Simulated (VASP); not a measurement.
# C on the N site in a supercell of GaN, part 6 of 17

Wanted: what C on the N site costs in GaN and how the lattice relaxes round it. The start is a cell from a database of measured crystal structures.

VASP 6.6.1, plane waves and PAW; the level of theory is named at each step.

So far. Step 6 (Relaxing the atoms): The run ended after 6 ionic steps, 0.024 eV below its first step, once the forces on the free atoms met EDIFFG = -0.03. Step 6 (Relaxing the atoms): Energy at zero smearing: -16.60768 eV.

The database entry behind the starting cell differs from later determinations by our own check (about 0.3 % short, ideal inner coordinate), so it need not match the best structure at ambient conditions.

### Step 7. Reference Ga

This step: PBE; plane waves and PAW (Ga) (VASP 6.6.1).

System of this step: Ga. It takes space group Cmce (No. 64, orthorhombic). The conventional cell has a = 4.432 Å, b = 7.598 Å, c = 4.556 Å, α = 90.00°, β = 90.00°, γ = 90.00°. Nearest to Ga lie 7 Ga at 2.49 to 2.75 Å.

Ga is not exchanged here; its energy serves the host's formation enthalpy.

The input, INCAR:

```
SYSTEM = Ga
PREC = Normal
ENCUT = 400
EDIFF = 1E-05
NELM = 120
ISMEAR = 1
SIGMA = 0.1
LREAL = Auto
ALGO = Fast
GGA = PE
NBANDS = 12
LORBIT = 11
LWAVE = .FALSE.
LCHARG = .FALSE.
IBRION = 2
NSW = 25
ISIF = 3
EDIFFG = -0.02
POTIM = 0.4
```

The input, POSCAR:

```
Ga
1.0
    2.2160233304     -3.7989918401      0.0000000000
    2.2160233304      3.7989918401      0.0000000000
    0.0000000000      0.0000000000      4.5555035300
Ga
4
Direct
    0.6556957200      0.3443042800      0.4154013900
    0.8443042800      0.1556957200      0.9154013900
    0.3443042800      0.6556957200      0.5845986100
    0.1556957200      0.8443042800      0.0845986100
```

The input, KPOINTS:

```
Automatic mesh
0
Gamma
7 7 6
0 0 0
```

PAW data sets: Ga (PBE family, release 64).

Launch:

```bash
$ export OMP_NUM_THREADS=5
$ mpirun -np 1 vasp_std
```

Log:

```text
[banner, memory and clock lines left out]
running    1 mpi-ranks, on    1 nodes
 distrk:  each k-point on    1 cores,    1 groups
 distr:  one band on    1 cores,    1 groups
 Offloading initialized ...    1 GPUs detected
 POSCAR found type information on POSCAR Ga
 POSCAR found :  1 types and       4 ions
 [... a notice as in an earlier step ...]

 LDA part: xc-table for (Slater+PW92), standard interpolation
 POSCAR, INCAR and KPOINTS ok, starting setup
 FFT: planning ... GRIDC
 FFT: planning ... GRID_SOFT
 FFT: planning ... GRID
 WAVECAR not read
 entering main loop
       N       E                     dE             d eps       ncg     rms          rms(c)
DAV:   1     0.203280044893E+02    0.20328E+02   -0.37330E+03  1536   0.641E+02
DAV:   2    -0.104411240699E+02   -0.30769E+02   -0.29654E+02  1924   0.944E+01
DAV:   3    -0.117061166405E+02   -0.12650E+01   -0.12510E+01  2032   0.196E+01
DAV:   4    -0.117139442716E+02   -0.78276E-02   -0.78205E-02  1784   0.144E+00
DAV:   5    -0.117139718286E+02   -0.27557E-04   -0.27556E-04  1960   0.797E-02    0.504E+00
RMM:   6    -0.116336106733E+02    0.80361E-01   -0.10417E-02  1536   0.103E+00    0.295E+00
RMM:   7    -0.115849249829E+02    0.48686E-01   -0.26642E-02  1536   0.158E+00    0.234E-01
RMM:   8    -0.115851897086E+02   -0.26473E-03   -0.11955E-03  1536   0.306E-01    0.249E-02
RMM:   9    -0.115852161168E+02   -0.26408E-04   -0.71621E-05  1517   0.615E-02    0.946E-03
RMM:  10    -0.115852191808E+02   -0.30641E-05   -0.10368E-05  1138   0.233E-02
   1 F= -.11585219E+02 E0= -.11585107E+02  d E =-.115852E+02
 curvature:   0.00 expect dE= 0.000E+00 dE for cont linesearch  0.000E+00
 trial: gam= 0.00000 g(F)=  0.428E-03 g(S)=  0.903E-01 ort = 0.000E+00 (trialstep = 0.100E+01)
 search vector abs. value=  0.907E-01
 bond charge predicted
       N       E                     dE             d eps       ncg     rms          rms(c)
DAV:   1    -0.116498043247E+02   -0.64588E-01   -0.57358E-01  1700   0.384E+00    0.716E-01
RMM:   2    -0.116400073422E+02    0.97970E-02   -0.87854E-03  1536   0.690E-01    0.395E-01
RMM:   3    -0.116342325988E+02    0.57747E-02   -0.63765E-03  1536   0.491E-01    0.776E-02
RMM:   4    -0.116342612526E+02   -0.28654E-04   -0.36968E-04  1536   0.132E-01    0.409E-02
RMM:   5    -0.116342729000E+02   -0.11647E-04   -0.25934E-05  1296   0.345E-02    0.427E-03
RMM:   6    -0.116342727757E+02    0.12430E-06   -0.30315E-06  1043   0.104E-02
   2 F= -.11634273E+02 E0= -.11634246E+02  d E =-.490536E-01
[... from here on, the cycles between the ionic steps are left out ...]
   3 F= -.11635467E+02 E0= -.11635480E+02  d E =-.502474E-01
   4 F= -.11635706E+02 E0= -.11635700E+02  d E =-.504867E-01
   5 F= -.11635719E+02 E0= -.11635708E+02  d E =-.504994E-01
   6 F= -.11635698E+02 E0= -.11635683E+02  d E =-.504792E-01
   7 F= -.11635897E+02 E0= -.11635889E+02  d E =-.198970E-03
   8 F= -.11635980E+02 E0= -.11635986E+02  d E =-.281501E-03
   9 F= -.11635994E+02 E0= -.11635996E+02  d E =-.295899E-03
  10 F= -.11636134E+02 E0= -.11636137E+02  d E =-.139736E-03
  11 F= -.11636210E+02 E0= -.11636196E+02  d E =-.215310E-03
  12 F= -.11636249E+02 E0= -.11636245E+02  d E =-.254914E-03
 curvature:  -1.87 expect dE=-0.378E-03 dE for cont linesearch -0.179E-04
 ZBRENT: bisectioning
 opt :   1.5792  next Energy=   -11.636298 (dE=-0.304E-03)
 bond charge predicted
       N       E                     dE             d eps       ncg     rms          rms(c)
DAV:   1    -0.116362321061E+02    0.18993E-04   -0.12961E-03  1768   0.187E-01    0.210E-02
RMM:   2    -0.116362275270E+02    0.45790E-05   -0.41313E-05  1323   0.389E-02
  13 F= -.11636228E+02 E0= -.11636229E+02  d E =-.233202E-03
 curvature:  -5.12 expect dE=-0.786E-03 dE for cont linesearch -0.609E-04
 trial: gam= 0.09271 g(F)=  0.607E-04 g(S)=  0.927E-04 ort = 0.701E-04 (trialstep = 0.920E+00)
 search vector abs. value=  0.170E-03
 reached required accuracy - stopping structural energy minimisation
```

It took 2.8 min on 1 × NVIDIA H100 80GB HBM3, 81559 MiB with 1 MPI rank of AMD EPYC 7R13 (Zen 3), card shared with another run, shared host; peak memory 1.7 GiB.

Parts of OUTCAR (step 7):

```text
   k-points           NKPTS =     64   k-points in BZ     NKDIM =     64   number of bands    NBANDS=     12

   ENCUT  =  400.0 eV  29.40 Ry    5.42 a.u.   7.17  7.17  7.43*2*pi/ulx,y,z

   NELECT =      12.0000    total number of electrons

 E-fermi :   2.1173

 k-point     1 :       0.0000    0.0000    0.0000
  band No.  band energies     occupation
    ...
      2      -2.2338      2.00000
      3      -1.7114      2.00000
      4       0.4389      2.00000
      5       0.5108      2.00000
      6       1.3740      2.00000
      7       2.9358     -0.00000
      8       3.0737     -0.00000
      9       3.2443     -0.00000
     10       7.0286      0.00000
     11       7.2824      0.00000
    ...

  Total       -0.0075790     -0.0732823      0.0646496      0.0000000      0.0000000      0.0000000
  in kB       -0.1486990     -1.4377925      1.2684198      0.0000000      0.0000000      0.0000000
  external PRESSURE =      -0.1060239 kB  Pullay stress =       0.0000000 kB

 POSITION                                       TOTAL-FORCE (eV/Angst)
 -----------------------------------------------------------------------------------
      2.26468     -1.21122      1.93006         0.000000      0.002020      0.019723
      2.26468     -2.67924      4.24716         0.000000     -0.002020      0.019723
      2.26468      1.21122      2.70415         0.000000     -0.002020     -0.019723
      2.26468      2.67924      0.38705         0.000000      0.002020     -0.019723
 -----------------------------------------------------------------------------------
    total drift:                                0.000000     -0.000000      0.000000

  FREE ENERGIE OF THE ION-ELECTRON SYSTEM (eV)
  ---------------------------------------------------
  free  energy   TOTEN  =       -11.6362275270 eV

  energy  without entropy=      -11.6362328364  energy(sigma->0) =      -11.63622930

[... 1 part as in an earlier step ...]

[... 15 further parts left out ...]
```

CONTCAR:

```
Ga
    1.000000000000000
     2.2646770414464417   -3.8904667198718688   -0.0000000000000000
     2.2646770414464417    3.8904667198718688    0.0000000000000000
     0.0000000000000000    0.0000000000000000    4.6342100726795836
  Ga
     4
Direct
     0.6556654448763540    0.3443345551236459    0.4164806199144349
     0.8443345551236460    0.1556654448763541    0.9164806199144351
     0.3443345551236459    0.6556654448763540    0.5835193800855649
     0.1556654448763541    0.8443345551236460    0.0835193800855651
```

The k-mesh is coarse for a metal. The run keeps the 8 symmetry operations of its start, so it cannot find a distortion of lower symmetry.

Relaxation path:

| step | energy less that of the first step (eV) | largest force (eV/Å) | pressure (GPa) | volume (Å³) |
| --- | --- | --- | --- | --- |
| 1 | 0.0000 | 0.0526 | 3.69 | 76.70 |
| 2 | -0.0491 | 0.0253 | 0.57 | 80.69 |
| 3 | -0.0502 | 0.0358 | -0.19 | 81.94 |
| 4 | -0.0505 | 0.0301 | -0.04 | 81.62 |
| 5 | -0.0505 | 0.0268 | -0.01 | 81.52 |
| 6 | -0.0505 | 0.0237 | 0.05 | 81.42 |
| 7 | -0.0507 | 0.0230 | 0.11 | 81.43 |
| 8 | -0.0508 | 0.0293 | 0.11 | 81.45 |
| 9 | -0.0508 | 0.0262 | 0.10 | 81.45 |
| 10 | -0.0509 | 0.0239 | 0.07 | 81.55 |
| 11 | -0.0510 | 0.0133 | -0.10 | 81.86 |
| 12 | -0.0510 | 0.0122 | -0.09 | 81.77 |
| 13 | -0.0510 | 0.0198 | -0.01 | 81.66 |

```
conventional cell, symmetrised  before  after  change
                         a (Å)   4.432  4.529  +2.2 %
                         b (Å)   7.598  7.781  +2.4 %
                         c (Å)   4.556  4.634  +1.7 %
              volume (Å³/atom)   19.18  20.42  +6.5 %
```

The relaxed structure:

```xyz
4
Lattice="2.2647 -3.8905 0.0000 2.2647 3.8905 0.0000 0.0000 0.0000 4.6342" Properties=species:S:1:pos:R:3 pbc="T T T"
Ga    2.2647   -1.2112    1.9301
Ga    2.2647   -2.6792    4.2472
Ga    2.2647    1.2112    2.7042
Ga    2.2647    2.6792    0.3870
```

This step gave:

* electronic cycles: 46
* electrons: 12
* free energy (TOTEN): -11.64 eV
* Fermi energy: 2.117 eV
* labelled metallic, from the levels on this mesh: yes

The run ended after 13 ionic steps, 0.051 eV below its first step, once forces and stress met EDIFFG = -0.02.

Energy at zero smearing: -11.63623 eV.

### Step 8. Relaxing the defect

This step: PBE; plane waves and PAW (Ga, C, N) (VASP 6.6.1).

System of this step: Ga36CN35. The cell holds 72 atoms: 36 Ga, 1 C and 35 N. Its edges and angles: a = 9.742 Å, b = 9.742 Å, c = 10.566 Å, α = 90.0°, β = 90.0°, γ = 120.0°. It derives from GaN. Nearest the centre at fractional (0.222, 0.111, 0.438): C37 at 0.07 Å, Ga23 at 1.95 Å, Ga1 at 1.97 Å, Ga25 at 2.02 Å, Ga19 at 2.03 Å, N55 at 3.20 Å, N56 at 3.20 Å, N43 at 3.20 Å. The cell carries charge −1.

Atoms within 3.3 Å of the defect's centre start slightly displaced, with symmetry off, so that a distortion can develop. The atoms relax at the host's fixed cell.

This cell carries charge -1, set by NELECT and balanced by a uniform background.

The input, INCAR:

```
SYSTEM = Ga36CN35
PREC = Normal
ENCUT = 400
EDIFF = 1E-05
NELM = 120
ISMEAR = 0
SIGMA = 0.05
LREAL = Auto
ALGO = Fast
GGA = PE
NELECT = 288
NBANDS = 194
LORBIT = 11
LWAVE = True
LCHARG = .TRUE.
IBRION = 2
NSW = 50
ISIF = 2
EDIFFG = -0.03
POTIM = 0.4
MAXMIX = 40
ISYM = 0
```

The input, POSCAR:

```
Ga36CN35
1.0
    9.7424511399      0.0000000000      0.0000000000
   -4.8712255698      8.4372101820      0.0000000000
    0.0000000000      0.0000000000     10.5659880522
Ga C N
36 1 35
Direct
    0.2223745200      0.1106413900      0.2513522200
    0.2215929100      0.1092064400      0.7505605400
    0.2222222200      0.4444444400      0.2495338700
    0.2222222200      0.4444444400      0.7495338700
    0.2222222200      0.7777777800      0.2495338700
    0.2222222200      0.7777777800      0.7495338700
    0.5555555600      0.1111111100      0.2495338700
    0.5555555600      0.1111111100      0.7495338700
    0.5555555600      0.4444444400      0.2495338700
    0.5555555600      0.4444444400      0.7495338700
    0.5555555600      0.7777777800      0.2495338700
    0.5555555600      0.7777777800      0.7495338700
    0.8888888900      0.1111111100      0.2495338700
    0.8888888900      0.1111111100      0.7495338700
    0.8888888900      0.4444444400      0.2495338700
    0.8888888900      0.4444444400      0.7495338700
    0.8888888900      0.7777777800      0.2495338700
    0.8888888900      0.7777777800      0.7495338700
    0.1078463100      0.2236271500      0.5007543800
    0.1111111100      0.2222222200      0.9995338700
    0.1111111100      0.5555555600      0.4995338700
    0.1111111100      0.5555555600      0.9995338700
    0.1183345000      0.8935836700      0.5013321500
    0.1111111100      0.8888888900      0.9995338700
    0.4464374100      0.2200251400      0.5047071000
    0.4444444400      0.2222222200      0.9995338700
    0.4444444400      0.5555555600      0.4995338700
    0.4444444400      0.5555555600      0.9995338700
    0.4444444400      0.8888888900      0.4995338700
    0.4444444400      0.8888888900      0.9995338700
    0.7777777800      0.2222222200      0.4995338700
    0.7777777800      0.2222222200      0.9995338700
    0.7777777800      0.5555555600      0.4995338700
    0.7777777800      0.5555555600      0.9995338700
    0.7777777800      0.8888888900      0.4995338700
    0.7777777800      0.8888888900      0.9995338700
    0.2159802500      0.1124849200      0.4363146800
    0.2222222200      0.1111111100      0.9379661300
    0.2230115300      0.4417479300      0.4420007300
    0.2222222200      0.4444444400      0.9379661300
    0.2261480800      0.7807790500      0.4381807700
    0.2222222200      0.7777777800      0.9379661300
    0.5516339800      0.1120300900      0.4363518500
    0.5555555600      0.1111111100      0.9379661300
    0.5590111300      0.4491466800      0.4379266200
    0.5555555600      0.4444444400      0.9379661300
    0.5555555600      0.7777777800      0.4379661300
    0.5555555600      0.7777777800      0.9379661300
    0.8892343700      0.1098349300      0.4325668200
    0.8888888900      0.1111111100      0.9379661300
    0.8888888900      0.4444444400      0.4379661300
    0.8888888900      0.4444444400      0.9379661300
    0.8896262100      0.7774006200      0.4345995200
    0.8888888900      0.7777777800      0.9379661300
    0.1090592100      0.2213825300      0.1931236500
    0.1111117500      0.2225302100      0.6837438900
    0.1111111100      0.5555555600      0.1879661300
    0.1111111100      0.5555555600      0.6879661300
    0.1127287300      0.8883477400      0.1837813200
    0.1108392200      0.8820088000      0.6872848800
    0.4419606200      0.2185141500      0.1897069700
    0.4430508900      0.2206688600      0.6894421200
    0.4444444400      0.5555555600      0.1879661300
    0.4444444400      0.5555555600      0.6879661300
    0.4444444400      0.8888888900      0.1879661300
    0.4444444400      0.8888888900      0.6879661300
    0.7777777800      0.2222222200      0.1879661300
    0.7777777800      0.2222222200      0.6879661300
    0.7777777800      0.5555555600      0.1879661300
    0.7777777800      0.5555555600      0.6879661300
    0.7777777800      0.8888888900      0.1879661300
    0.7777777800      0.8888888900      0.6879661300
```

The input, KPOINTS:

```
Automatic mesh
0
Gamma
2 2 1
0 0 0
```

PAW data sets: Ga, C and N (PBE family, release 64).

Log:

```text
[banner, memory and clock lines left out]
running    1 mpi-ranks, on    1 nodes
 distrk:  each k-point on    1 cores,    1 groups
 distr:  one band on    1 cores,    1 groups
 Offloading initialized ...    1 GPUs detected
 POSCAR found type information on POSCAR GaC N
 POSCAR found :  3 types and      72 ions
 LDA part: xc-table for (Slater+PW92), standard interpolation
 POSCAR, INCAR and KPOINTS ok, starting setup
 FFT: planning ... GRIDC
 FFT: planning ... GRID_SOFT
 FFT: planning ... GRID
 WAVECAR not read
 entering main loop
       N       E                     dE             d eps       ncg     rms          rms(c)
DAV:   1     0.123970279665E+04    0.12397E+04   -0.11298E+05  1552   0.108E+03
DAV:   2    -0.366798544038E+03   -0.16065E+04   -0.15352E+04  1904   0.243E+02
DAV:   3    -0.501590292099E+03   -0.13479E+03   -0.13312E+03  1920   0.736E+01
DAV:   4    -0.505061701998E+03   -0.34714E+01   -0.34511E+01  2024   0.117E+01
DAV:   5    -0.505140901330E+03   -0.79199E-01   -0.78999E-01  1952   0.167E+00BRMIX: very serious problems
 the old and the new charge density differ
 old charge density:   287.00000 new  287.99997
    0.533E+01
RMM:   6    -0.430037586143E+03    0.75103E+02   -0.28375E+02  1552   0.270E+01    0.209E+01
RMM:   7    -0.432882633548E+03   -0.28450E+01   -0.52167E+01  1556   0.117E+01    0.125E+01
RMM:   8    -0.432020153069E+03    0.86248E+00   -0.43117E+00  1552   0.409E+00    0.257E+00
RMM:   9    -0.432057780116E+03   -0.37627E-01   -0.11828E+00  1688   0.158E+00    0.110E+00
RMM:  10    -0.432066294636E+03   -0.85145E-02   -0.31010E-01  1629   0.880E-01    0.586E-01
RMM:  11    -0.432077750630E+03   -0.11456E-01   -0.61728E-02  1552   0.490E-01    0.415E-01
RMM:  12    -0.432072725307E+03    0.50253E-02   -0.21949E-02  1581   0.256E-01    0.855E-02
RMM:  13    -0.432073350410E+03   -0.62510E-03   -0.86433E-03  1677   0.138E-01    0.479E-02
RMM:  14    -0.432073398939E+03   -0.48529E-04   -0.97412E-04  1665   0.524E-02    0.444E-02
RMM:  15    -0.432073351420E+03    0.47519E-04   -0.37160E-04  1555   0.337E-02    0.588E-03
RMM:  16    -0.432073359000E+03   -0.75805E-05   -0.68154E-05  1426   0.145E-02
   1 F= -.43207336E+03 E0= -.43207336E+03  d E =-.432073E+03
 curvature:   0.00 expect dE= 0.000E+00 dE for cont linesearch  0.000E+00
 trial: gam= 0.00000 g(F)=  0.149E+01 g(S)=  0.000E+00 ort = 0.000E+00 (trialstep = 0.100E+01)
 search vector abs. value=  0.149E+01
 bond charge predicted
       N       E                     dE             d eps       ncg     rms          rms(c)
DAV:   1    -0.432550362516E+03   -0.47701E+00   -0.13000E+02  1596   0.263E+01    0.258E+00
RMM:   2    -0.432911460815E+03   -0.36110E+00   -0.36650E+00  1552   0.386E+00    0.316E+00
RMM:   3    -0.432682982376E+03    0.22848E+00   -0.45315E-01  1552   0.146E+00    0.143E+00
RMM:   4    -0.432644451378E+03    0.38531E-01   -0.45487E-01  1552   0.114E+00    0.392E-01
RMM:   5    -0.432645966469E+03   -0.15151E-02   -0.44028E-02  1577   0.463E-01    0.166E-01
RMM:   6    -0.432646680794E+03   -0.71433E-03   -0.10729E-02  1704   0.173E-01    0.824E-02
RMM:   7    -0.432647162287E+03   -0.48149E-03   -0.53479E-03  1567   0.123E-01    0.115E-01
RMM:   8    -0.432646779446E+03    0.38284E-03   -0.10240E-03  1552   0.654E-02    0.410E-02
RMM:   9    -0.432646774847E+03    0.45986E-05   -0.50003E-04  1563   0.383E-02    0.837E-03
RMM:  10    -0.432646785037E+03   -0.10190E-04   -0.95520E-05  1485   0.166E-02    0.101E-02
RMM:  11    -0.432646784147E+03    0.88982E-06   -0.79523E-06   978   0.536E-03
   2 F= -.43264678E+03 E0= -.43264678E+03  d E =-.573425E+00
[... from here on, the cycles between the ionic steps are left out ...]
   3 F= -.43267956E+03 E0= -.43267956E+03  d E =-.606201E+00
   4 F= -.43272199E+03 E0= -.43272199E+03  d E =-.424293E-01
   5 F= -.43272227E+03 E0= -.43272227E+03  d E =-.427062E-01
   6 F= -.43273386E+03 E0= -.43273386E+03  d E =-.115974E-01
   7 F= -.43273582E+03 E0= -.43273582E+03  d E =-.135557E-01
   8 F= -.43274150E+03 E0= -.43274150E+03  d E =-.567380E-02
   9 F= -.43274181E+03 E0= -.43274181E+03  d E =-.599138E-02
  10 F= -.43274409E+03 E0= -.43274409E+03  d E =-.227722E-02
  11 F= -.43274412E+03 E0= -.43274412E+03  d E =-.230419E-02
  12 F= -.43274508E+03 E0= -.43274508E+03  d E =-.965396E-03
  13 F= -.43274508E+03 E0= -.43274508E+03  d E =-.964502E-03
  14 F= -.43274545E+03 E0= -.43274545E+03  d E =-.370096E-03
  15 F= -.43274544E+03 E0= -.43274544E+03  d E =-.359050E-03
 curvature:  -0.86 expect dE=-0.248E-03 dE for cont linesearch -0.171E-06
 trial: gam= 0.46167 g(F)=  0.289E-03 g(S)=  0.000E+00 ort = 0.124E-04 (trialstep = 0.121E+01)
 search vector abs. value=  0.465E-03
 bond charge predicted
       N       E                     dE             d eps       ncg     rms          rms(c)
DAV:   1    -0.432745557609E+03   -0.11799E-03   -0.38062E-02  1632   0.472E-01    0.371E-02
RMM:   2    -0.432745601641E+03   -0.44033E-04   -0.63136E-04  1552   0.530E-02    0.158E-02
RMM:   3    -0.432745607621E+03   -0.59797E-05   -0.92419E-05  1394   0.193E-02
  16 F= -.43274561E+03 E0= -.43274561E+03  d E =-.166209E-03
 trial-energy change:   -0.000166  1 .order   -0.000172   -0.000358    0.000014
 step:   1.1698(harm=  1.1698)  dis= 0.00100  next Energy=  -432.745614 (dE=-0.173E-03)
 reached required accuracy - stopping structural energy minimisation
 writing wavefunctions
```

The job ended after 5.5 min (1 × NVIDIA H100 80GB HBM3, 81559 MiB with 1 MPI rank; peak memory 2 GiB).

(Continued in part 7 of 17.)

[Lines on the potential files, build, host, timing and source positions are cut from VASP's logs without a mark.]

[Logs are printed without paths, hosts, clocks, repeated set-up lines and the standing remarks that a program may print on its own settings, such as how far it seeks lower states.]

[Hosts, paths, dates, database ids (printed as entryN), source tags and the programs' standing remarks are cut or masked in the printed files.]

[In band tables of VASP the shares of atoms and orbitals are scaled to a sum of 1 inside the atoms' spheres.]

[Runs that stopped without an error message from VASP are left out.]
